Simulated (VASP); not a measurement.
# Be3N2 (P-3m1) in VASP: settings compared

The runs below take Be3N2 through single point, relaxation of cell and atoms, relaxation of the atoms, with LDA, vdW-DF.

All numbers are computed with VASP 6.6.1; they aren't measurements. Logs are shortened: lines on timing, memory, paths and dates and some standing lists are left out, and cuts for length are marked.

## Step 1: The crystal as given

Symmetry: P-3m1, No. 164, trigonal system. The conventional cell has a = 2.818 Å, b = 2.818 Å, c = 4.667 Å, α = 90.00°, β = 90.00°, γ = 120.00°. N (site symmetry 3m) has 4 Be at 1.69 to 1.85 Å as nearest neighbours. Around Be (site symmetry 3m) lie 4 N at 1.69 to 1.85 Å. Be (site symmetry -3m) has 6 N at 2.01 Å and 6 Be at 2.31 Å as nearest neighbours.

The cell comes from a database or a generator and needn't be the stable form of this composition.

## Step 2: Single point, LDA

Input file INCAR:

```
SYSTEM = Be3N2
PREC = Accurate
ENCUT = 500
EDIFF = 1E-6
ISMEAR = 0
SIGMA = 0.05
LREAL = .False.
LASPH = .True.
NELM = 60
ALGO = Normal
ISIF = 2
LWAVE = .False.
LCHARG = .True.
LELF = .True.
LVHAR = .True.
```

Input file KPOINTS:

```
Automatic mesh
0
Gamma
  11 11 6
  0 0 0
```

Input file POSCAR:

```
Be3N2
1.0
    2.8177777140      0.0000000000      0.0000000000
   -1.4088888570      2.4402670826      0.0000000000
    0.0000000000      0.0000000000      4.6670220000
N Be
2 3
Direct
    0.6666666667      0.3333333333      0.2529420000
    0.3333333333      0.6666666667      0.7470580000
    0.3333333333      0.6666666667      0.3503670000
    0.6666666667      0.3333333333      0.6496330000
    0.0000000000      0.0000000000      0.0000000000
```

Potentials or basis: VASP PAW LDA potentials, release 64 (N, Be).

On the command line:

```bash
$ cat potpaw_LDA.64/N/POTCAR potpaw_LDA.64/Be/POTCAR > POTCAR
$ mpirun -np 1 vasp_std > vasp.out
```

OUTCAR:

```text
SYSTEM = Be3N2
   PREC = Accurate
   ENCUT = 500
   EDIFF = 1E-6
   ISMEAR = 0
   LREAL = .False.
   LASPH = .True.
   NELM = 60
   ISIF = 2

 ion  position               nearest neighbor table
   1  0.667  0.333  0.253-   3 1.69   3 1.69   3 1.69   4 1.85   5 2.01   5 2.01   5 2.01
   2  0.333  0.667  0.747-   4 1.69   4 1.69   4 1.69   3 1.85   5 2.01   5 2.01   5 2.01
   3  0.333  0.667  0.350-   1 1.69   1 1.69   1 1.69   2 1.85   4 2.14   4 2.14   4 2.14   5 2.31
                             5 2.31   5 2.31
   4  0.667  0.333  0.650-   2 1.69   2 1.69   2 1.69   1 1.85   3 2.14   3 2.14   3 2.14   5 2.31
                             5 2.31   5 2.31
   5  0.000  0.000  0.000-   1 2.01   2 2.01   1 2.01   2 2.01   1 2.01   2 2.01   3 2.31   4 2.31
                             4 2.31   3 2.31   3 2.31   4 2.31

  LATTYP: Found a hexagonal cell.
 ALAT       =     2.8177777140
 C/A-ratio  =     1.6562775611

  Lattice vectors:

 A1 = (   2.8177777140,   0.0000000000,   0.0000000000)
 A2 = (  -1.4088888570,   2.4402670826,   0.0000000000)
 A3 = (   0.0000000000,   0.0000000000,   4.6670220000)

Analysis of symmetry for initial positions (statically):
=====================================================================
 Subroutine PRICEL returns:
 Original cell was already a primitive cell.

 Routine SETGRP: Setting up the symmetry group for a
 hexagonal supercell.

 Subroutine GETGRP returns: Found 12 space group operations
 (whereof 12 operations were pure point group operations)
 out of a pool of 24 trial point group operations.

The static configuration has the point symmetry D_3d.

Analysis of symmetry for dynamics (positions and initial velocities):
=====================================================================
 Subroutine PRICEL returns:
 Original cell was already a primitive cell.

 Routine SETGRP: Setting up the symmetry group for a
 hexagonal supercell.

 Subroutine GETGRP returns: Found 12 space group operations
 (whereof 12 operations were pure point group operations)
 out of a pool of 24 trial point group operations.

The dynamic configuration has the point symmetry D_3d.

 Subroutine INISYM returns: Found 12 space group operations
 (whereof 12 operations are pure point group operations),
 and found     1 'primitive' translations

----------------------------------------------------------------------------------------

                                     Primitive cell

[... 111 lines left out ...]
   ISMEAR =     0;   SIGMA  =   0.05  broadening in eV -4-tet -1-fermi 0-gaus
   EFERMI_NEDOS =   21; number of points for ismear=-14 and -15
   IALGO  =     38    algorithm
   IMIX   =      4    mixing-type and parameters
     AMIX     =   0.40;   BMIX     =  1.00
     AMIX_MAG =   1.60;   BMIX_MAG =  1.00
  volume/ion in A,a.u.               =       6.42        43.31
  Fermi-wavevector in a.u.,A,eV,Ry     =   1.298136  2.453121 22.927952  1.685157
  Thomas-Fermi vector in A             =   2.429484
   LORBIT       =      0    0 simple, 1 ext, 2 COOP (PROOUT), +10 PAW based schemes
   GGA     = CA    functional components
   LHFCALC =     F    Hartree Fock is set to
   AEXX    =    0.0000 exact exchange contribution
   IVDW    =     0    specifies the selected vdW correction
   LEPSILON=     F    determine dielectric tensor
   LRPA    =     F    only Hartree local field effects (RPA)
 non-spin polarized calculation
 Gauss-broadening in eV      SIGMA  =   0.05
  energy-cutoff  :      500.00
  volume of cell :       32.09
 maximum number of plane-waves:       832
 NGX is ok and might be reduce to    24
   NGX = 11   NGY = 11   NGZ = 17

 number of electron      15.9999998 magnetization

 Free energy of the ion-electron system (eV)
  ---------------------------------------------------
  ext. energy  EPLUGINS =         0.00000000
  ---------------------------------------------------
  free energy    TOTEN  =       -35.95572345 eV

  energy without entropy =      -35.95572345  energy(sigma->0) =      -35.95572345

 E-fermi :   7.0597     XC(G=0): -11.9329

 val. band max:        6.7744658915   @ k =   0.0909   0.0000   0.0000
 cond. band min:      11.0068867993   @ k =   0.0000   0.4545   0.3333
 fundamental gap:      4.2324209078
 Fermi energy:         7.0596575466

 k-point     1 :       0.0000    0.0000    0.0000
  band No.  band energies     occupation
      1     -10.1354      2.00000
      2      -7.5216      2.00000
      3      -1.4662      2.00000
      4       5.3005      2.00000
      5       5.3005      2.00000
      6       6.4184      2.00000
      7       6.4184      2.00000
      8       6.7262      2.00000
      9      13.2487      0.00000
     10      13.9243      0.00000
     11      14.9546      0.00000
     12      14.9546      0.00000
[... 331 lines left out ...]
 k-point    24 :       0.3636    0.0000    0.1667
  band No.  band energies     occupation
      1      -8.2847      2.00000
      2      -6.8627      2.00000
      3       0.0340      2.00000
      4       1.0025      2.00000
      5       1.9182      2.00000
      6       3.2248      2.00000
      7       5.1372      2.00000
      8       5.1893      2.00000
      9      12.7514      0.00000
     10      14.2572      0.00000
     11      15.5385      0.00000
     12      16.0420      0.00000

 [... further k-points ...]

------------------------ aborting loop because EDIFF is reached ----------------------------------------

  FORCE on cell =-STRESS in cart. coord.  units (eV):
  Direction    XX          YY          ZZ          XY          YZ          ZX
  --------------------------------------------------------------------------------------
  -------------------------------------------------------------------------------------
  Total       -1.9762126     -1.9762126     -1.8096621     -0.0000000     -0.0000000     -0.0000000
  in kB      -98.6643609    -98.6643609    -90.3491632     -0.0000000     -0.0000000     -0.0000000
  external PRESSURE =     -95.8926284 kB  Pullay stress =       0.0000000 kB

 VOLUME and BASIS-vectors are now :
 -----------------------------------------------------------------------------
  energy-cutoff  :      500.00
  volume of cell :       32.09
      direct lattice vectors                 reciprocal lattice vectors
     2.817777714  0.000000000  0.000000000     0.354889598  0.204895605  0.000000000
    -1.408888857  2.440267083  0.000000000     0.000000000  0.409791210  0.000000000
     0.000000000  0.000000000  4.667022000     0.000000000  0.000000000  0.214269399

 POSITION                                       TOTAL-FORCE (eV/Angst)
 -----------------------------------------------------------------------------------
      1.40889      0.81342      1.18049         0.000000      0.000000      0.097607
     -0.00000      1.62684      3.48654        -0.000000      0.000000     -0.097607
     -0.00000      1.62684      1.63517        -0.000000      0.000000     -0.006261
      1.40889      0.81342      3.03185         0.000000      0.000000      0.006261
      0.00000      0.00000      0.00000        -0.000000      0.000000      0.000000
 -----------------------------------------------------------------------------------
    total drift:                                0.000000     -0.000000     -0.000000

  FREE ENERGIE OF THE ION-ELECTRON SYSTEM (eV)
  ---------------------------------------------------
  free  energy   TOTEN  =       -35.9557234484 eV

  energy  without entropy=      -35.9557234484  energy(sigma->0) =      -35.95572345
```

OSZICAR:

```text
N       E                     dE             d eps       ncg     rms          rms(c)
DAV:   1     0.428479960130E+02    0.42848E+02   -0.81827E+03  2016   0.122E+03
DAV:   2    -0.360415911383E+02   -0.78890E+02   -0.73021E+02  2976   0.221E+02
DAV:   3    -0.386989715707E+02   -0.26574E+01   -0.26431E+01  2664   0.440E+01
DAV:   4    -0.387158197171E+02   -0.16848E-01   -0.16838E-01  2516   0.364E+00
DAV:   5    -0.387160033477E+02   -0.18363E-03   -0.18359E-03  2628   0.360E-01    0.901E+00
DAV:   6    -0.360834130781E+02    0.26326E+01   -0.86772E+00  2524   0.222E+01    0.331E+00
DAV:   7    -0.359970878463E+02    0.86325E-01   -0.36396E-01  2584   0.455E+00    0.225E+00
DAV:   8    -0.359576158905E+02    0.39472E-01   -0.65115E-02  2440   0.234E+00    0.287E-01
DAV:   9    -0.359557644565E+02    0.18514E-02   -0.89767E-03  2584   0.766E-01    0.117E-01
DAV:  10    -0.359557249680E+02    0.39489E-04   -0.29556E-04  2464   0.174E-01    0.548E-02
DAV:  11    -0.359557246153E+02    0.35265E-06   -0.33844E-05  2548   0.491E-02    0.205E-02
DAV:  12    -0.359557235074E+02    0.11079E-05   -0.92077E-06  2556   0.225E-02    0.312E-03
DAV:  13    -0.359557234484E+02    0.59034E-07   -0.27244E-07  1648   0.476E-03
   1 F= -.35955723E+02 E0= -.35955723E+02  d E =-.173140E-17
```

Wall time 17 s (1 thread of Intel Xeon 6975P-C (Granite Rapids), shared host); peak memory 0.15 GiB.

What came out:

| Quantity | Value |
| --- | --- |
| Free energy | -35.9557 eV |
| Pressure | -9.6 GPa |
| Largest force | 0.098 eV/Å |
| Band gap on the k mesh | 4.23 eV, indirect (least direct gap 5.97 eV) |

Forces in eV/Å, atoms in the order of the input:
```
N    0.000  0.000  0.098
N    0.000  0.000 -0.098
Be   0.000  0.000 -0.006
Be   0.000  0.000  0.006
Be   0.000  0.000  0.000
```

Caveat: an odd mesh through Γ misses points on the zone boundary, where band edges often lie.

## Step 3: Single point, LDA

Input file run.py:

```python
from ase.calculators.vasp import Vasp
from ase.dft.bandgap import bandgap
from ase.spacegroup import crystal

atoms = crystal(
    ['N', 'Be', 'Be'],
    basis=[[0.6666666667, 0.3333333333, 0.252942], [0.3333333333, 0.6666666667, 0.350367], [0.0, 0.0, 0.0]],
    spacegroup=164,
    setting=1,
    cellpar=[2.81777771, 2.81777771, 4.667022, 90.0, 90.0, 120.0],
    primitive_cell=True,
)
calc = Vasp(
    directory='calc',
    xc='lda',
    pp='LDA',
    setups='minimal',
    prec='Accurate',
    encut=500,
    ediff=1e-07,
    ismear=0,
    sigma=0.05,
    lreal=False,
    lasph=True,
    nelm=80,
    algo='Normal',
    isif=2,
    lwave=False,
    lcharg=False,
    kpts=[11, 11, 6],
    gamma=True,
)
atoms.calc = calc

print('energy (eV):', atoms.get_potential_energy())
print('free energy (eV):', atoms.get_potential_energy(force_consistent=True))
print('forces (eV/A):')
print(atoms.get_forces())
print('stress (eV/A^3, Voigt):', atoms.get_stress())
print('Fermi level (eV):', calc.get_fermi_level())
gap, top, bottom = bandgap(calc)
print('band gap (eV):', gap, 'from (spin, k, band)', top, 'to', bottom)
```

Potentials or basis: VASP PAW LDA potentials, release 64 (N, Be).

On the command line:

```bash
$ python run.py
```

It took 19 s on 1 thread of Intel Xeon 6975P-C (Granite Rapids), shared host; peak memory 0.15 GiB.

It converged, with:

```
Free energy            : -35.9557 eV
Pressure               : -9.6 GPa
Largest force          : 0.098 eV/Å
Band gap on the k mesh : 4.23 eV, indirect (least direct gap 5.97 eV)
```

Forces in eV/Å, atoms in the order of the input:
```
N    0.000  0.000  0.098
N    0.000  0.000 -0.098
Be   0.000  0.000 -0.006
Be   0.000  0.000  0.006
Be   0.000  0.000  0.000
```

Stress tensor (GPa, compression positive):
```
-9.87  0.00  0.00
 0.00 -9.87  0.00
 0.00  0.00 -9.03
```

Levels at points of the mesh, in eV from the valence-band top:
| k point | band 6 | band 7 | band 8 | band 9 | band 10 | band 11 |
| --- | --- | --- | --- | --- | --- | --- |
| (0.00, 0.00, 0.00) | -0.36 | -0.36 | -0.05 | 6.47 | 7.15 | 8.18 |
| (0.00, 0.00, 0.50) | -1.25 | -0.55 | -0.55 | 6.65 | 7.78 | 7.78 |

Caveat: an odd mesh through Γ misses points on the zone boundary, where band edges often lie.

(Part 1 of 3 ends here.)
